Adding a dispersion correction to PBE brings the $a$ axis of TaAs to within 0.001 Å of experiment but leaves $c$ 0.5 % short, while plain PBE makes both axes 0.9 % too long and keeps their ratio. The measured cell is quoted from earlier work in "Observation of the chiral anomaly induced negative magneto-resistance in 3D Weyl semi-metal TaAs" (2015, arXiv:1503.01304), a transport study of other crystals.

| quantity, as the paper describes it | measured | unit | conditions | method | source |
| --- | --- | --- | --- | --- | --- |
| a = b, conventional tetragonal cell | 3.4348 | Å | – | literature crystal structure determination | earlier work, as cited there |
| c, conventional tetragonal cell | 11.641 | Å | – | literature crystal structure determination | earlier work, as cited there |

**(a)** What should each functional do to this body-centred tetragonal cell, and what does it do?

*Solution.* Diffraction gives the mean cell edges of a vibrating crystal; the calculation seeks the cell of lowest energy with the nuclei at rest. LDA usually binds too tightly and PBE too loosely. The D3(BJ) term adds attraction to PBE, and r2SCAN is a dearer functional that often improves on both. A PBE run with a coarse mesh, a 300 eV cutoff and the dataset Ta instead of Ta_pv serves as a first look. Relaxations with PBEsol, AM05 and RPBE were planned but did not finish in time; the first two would be expected to fall between LDA and PBE. VASP 6.6.1 returned these cells:

| quantity | level | computed | measured | computed − measured |
| --- | --- | --- | --- | --- |
| lattice constant a (Å) | PBE, coarse k mesh, 300 eV | 3.459 | 3.4348 | +0.024 (+0.7 %) |
|  | LDA | 3.412 |  | −0.023 (−0.7 %) |
|  | PBE | 3.466 |  | +0.031 (+0.9 %) |
|  | PBE+D3(BJ) | 3.436 |  | +0.001 (0.0 %) |
|  | r2SCAN | 3.445 |  | +0.010 (+0.3 %) |
| lattice constant c (Å) | PBE, coarse k mesh, 300 eV | 11.736 | 11.641 | +0.095 (+0.8 %) |
|  | LDA | 11.532 |  | −0.109 (−0.9 %) |
|  | PBE | 11.743 |  | +0.102 (+0.9 %) |
|  | PBE+D3(BJ) | 11.579 |  | −0.062 (−0.5 %) |
|  | r2SCAN | 11.725 |  | +0.084 (+0.7 %) |

LDA and PBE err in the expected directions. The coarse run lies 0.007 Å below the finer PBE run on both axes, but mesh, cutoff and dataset changed together, so its smaller error is no merit.

**(b)** Find the LDA cell in its output, and check that the long $c$ of r2SCAN is not an unfinished relaxation.

*Solution.* The setting `ISIF = 3` frees cell and atoms together, as in this first LDA relaxation:

Input:

```
=== INCAR ===
PREC = Accurate
ENCUT = 600
EDIFF = 1E-6
ISMEAR = 1
SIGMA = 0.1
LREAL = F
LASPH = T
NELM = 80
ALGO = Normal
ISIF = 3
LWAVE = F
LCHARG = F
IBRION = 2
NSW = 90
EDIFFG = -0.01
KPAR = 2
=== KPOINTS ===
Automatic mesh
0
Gamma
  16 16 16
=== POSCAR ===
TaAs
1.0
   -1.7218133622      1.7218133622      5.8679415361
    1.7218133622     -1.7218133622      5.8679415361
    1.7218133622      1.7218133622     -5.8679415361
Ta As
2 2
Direct
    0.4999673000      0.9999673000      0.5000000000
    0.7499673000      0.7499673000      0.0000000000
    0.0826321200      0.5826321200      0.5000000000
    0.3326321200      0.3326321200      0.0000000000
=== PAW datasets ===
Ta_pv As (LDA set)
```

Launched with:

```
mpirun -np 2 vasp_std > vasp.out
```

Output ([...] marks what is left out):

```
--- OSZICAR ---
   1 F= -.38903003E+02 E0= -.38903041E+02  d E =-.389030E+02
   2 F= -.38736036E+02 E0= -.38736080E+02  d E =0.166967E+00
   3 F= -.38954416E+02 E0= -.38954456E+02  d E =-.514129E-01
[...]
   9 F= -.38955984E+02 E0= -.38956021E+02  d E =-.129286E-03
  10 F= -.38955979E+02 E0= -.38956018E+02  d E =0.406320E-05
  11 F= -.38956004E+02 E0= -.38956042E+02  d E =-.200620E-04
--- OUTCAR ---
 The point group associated with its full space group is C_4v.
 Subroutine INISYM returns: Found  8 space group operations
 Found    349 irreducible k-points:
[...]
  in kB        0.2234658      0.2234658     -0.1970367      0.0000000      0.0000000      0.0000000
  external PRESSURE =       0.0832983 kB  Pullay stress =       0.0000000 kB
[...]
 VOLUME and BASIS-vectors are now :
  energy-cutoff  :      600.00
  volume of cell :       67.11
      direct lattice vectors                 reciprocal lattice vectors
    -1.705823910  1.705823910  5.766138268     0.000000000  0.293113490  0.086713148
     1.705823910 -1.705823910  5.766138268     0.293113490  0.000000000  0.086713148
     1.705823910  1.705823910 -5.766138268     0.293113490  0.293113490  0.000000000
[...]
 POSITION                                       TOTAL-FORCE (eV/Angst)
     -0.00000      1.70582      0.00366         0.000000      0.000000     -0.000124
      0.00000      0.00000      8.65287         0.000000      0.000000     -0.000124
      1.70582      0.00000      0.94890        -0.000000      0.000000      0.000124
      0.00000      0.00000      3.83197         0.000000     -0.000000      0.000124
[...]
  FREE ENERGIE OF THE ION-ELECTRON SYSTEM (eV)
  free  energy   TOTEN  =       -38.9560035834 eV
  energy  without entropy=      -38.9561184377  energy(sigma->0) =      -38.95604187
[...]
 reached required accuracy - stopping structural energy minimisation
[...]
```

Time: 40 min of wall time (79 min of CPU time) on 2 MPI ranks of Intel Xeon 6975P-C (Granite Rapids), shared host; peak memory 0.75 GiB.

The primitive vectors have components $\pm a/2$, $\pm a/2$, $\pm c/2$. The printed lattice vectors therefore give $a = 2 \times 1.7058 = 3.412$ Å and $c = 2 \times 5.7661 = 11.532$ Å. A second relaxation, which renews the plane-wave basis for the new cell, left these figures unchanged. For r2SCAN, that second relaxation reads:

Input:

```
=== INCAR ===
SYSTEM = TaAs
PREC = Accurate
ENCUT = 600
EDIFF = 1E-7
ISMEAR = 1
SIGMA = 0.1
LREAL = .FALSE.
LASPH = .TRUE.
NELM = 80
ALGO = Normal
ISIF = 3
LWAVE = .FALSE.
LCHARG = .FALSE.
METAGGA = R2SCAN
LMIXTAU = .TRUE.
IBRION = 2
NSW = 90
EDIFFG = -0.005
KPAR = 2
=== KPOINTS ===
Automatic mesh
0
G
  16 16 16
  0 0 0
=== POSCAR ===
TaAs
1.0
   -1.7220135092      1.7220135092      5.8619880494
    1.7220135092     -1.7220135092      5.8619880494
    1.7220135092      1.7220135092     -5.8619880494
  Ta              As
     2     2
Direct
     0.4999795607166340    0.9999795607166341    0.5000000000000000
     0.7499795607166341    0.7499795607166341    0.0000000000000000
     0.0826198592833670    0.5826198592833670    0.5000000000000000
     0.3326198592833671    0.3326198592833671    1.0000000000000000
=== PAW datasets ===
Ta_pv As (PBE set)
[the cell comes from an earlier relaxation]
```

Command:

```
mpirun -np 2 vasp_std > vasp.out
```

What it prints ([...] marks what is left out):

```
--- OSZICAR ---
   1 F= -.12908800E+03 E0= -.12908801E+03  d E =-.129088E+03
   2 F= -.12908798E+03 E0= -.12908799E+03  d E =0.193343E-04
   3 F= -.12908801E+03 E0= -.12908802E+03  d E =-.725661E-05
--- OUTCAR ---
 The point group associated with its full space group is C_4v.
 Subroutine INISYM returns: Found  8 space group operations
 Found    349 irreducible k-points:
[...]
  in kB        0.1072400      0.1072400     -0.1672477      0.0000000      0.0000000      0.0000000
  external PRESSURE =       0.0157441 kB  Pullay stress =       0.0000000 kB
[...]
 VOLUME and BASIS-vectors are now :
  energy-cutoff  :      600.00
  volume of cell :       69.56
      direct lattice vectors                 reciprocal lattice vectors
    -1.722271827  1.722271827  5.862457409     0.000000000  0.290314219  0.085288466
     1.722271827 -1.722271827  5.862457409     0.290314219  0.000000000  0.085288466
     1.722271827  1.722271827 -5.862457409     0.290314219  0.290314219  0.000000000
[...]
 POSITION                                       TOTAL-FORCE (eV/Angst)
      1.72227      0.00000      5.86233        -0.000000     -0.000000      0.004673
      0.00000      0.00000      8.79356         0.000000      0.000000      0.004673
      1.72227      0.00000      0.96860         0.000000      0.000000     -0.004673
      0.00000      0.00000      3.89982        -0.000000     -0.000000     -0.004673
[...]
  FREE ENERGIE OF THE ION-ELECTRON SYSTEM (eV)
  free  energy   TOTEN  =      -129.0880073598 eV
  energy  without entropy=     -129.0880468726  energy(sigma->0) =     -129.08802053
[...]
 reached required accuracy - stopping structural energy minimisation
[...]
```

Time: 1.5 h of wall time (3 h of CPU time) on 2 MPI ranks of Intel Xeon 6975P-C (Granite Rapids), shared host; peak memory 0.86 GiB.

The database cell from which all first relaxations began, printed in the LDA input, already had $c = 11.736$ Å, only 0.011 Å from the r2SCAN result, so the stress has to decide. The `in kB` line shows 0.17 kbar left along $c$. With a stiffness recalled as roughly 200 GPa this is a strain near 0.01 %, far below the 0.7 % excess, so the relaxation is finished. Both r2SCAN relaxations together took about 4.7 h of CPU time against 54 min for PBE, with the same mesh, cutoff and processor type, although r2SCAN needed only five ionic steps against seven.

**(c)** Which misses belong to the functionals?

*Solution.* The paper gives neither temperature nor error for the quoted cell. If it was measured at room temperature, zero-point and thermal motion lengthened it by an amount recalled as roughly 0.1 to 0.3 % for such crystals. Allowing for this reduces LDA's shortfall without removing it and enlarges the excess of PBE and r2SCAN. For PBE+D3(BJ) it turns the exact $a$ into a slight excess and shrinks the shortfall in $c$. Spin–orbit coupling is absent from the printed inputs; its effect on these lengths is presumably small, which a relaxation including it would test. The r2SCAN run also keeps frozen cores made with PBE, so its miss need not be the functional's alone.

The paper's own PBE relaxation, with pseudo-atomic orbitals, gave 3.4824 and 11.8038 Å, which it regards as agreeing with experiment. Both are 1.4 % too long, so technical choices within one functional can move the size by 0.5 %.

The shape is steadier. The measured $c/a$ is 3.39, and all three PBE calculations, the paper's included, give 3.39. LDA gives 3.38, r2SCAN 3.40 and PBE+D3(BJ) 3.37. Uniform expansion cancels in this ratio. Uneven expansion could at most cover LDA's deviation, if $c$ lengthened about 0.3 % more than $a$. r2SCAN would need the reverse, with $a$ lengthening about 0.4 % more than $c$, and PBE+D3(BJ) would need $c$ to lengthen about 0.6 % more than $a$; both are unlikely. The correction shortens $c$ by 1.4 % and $a$ by only 0.9 %: it repairs PBE's size at the expense of its shape.
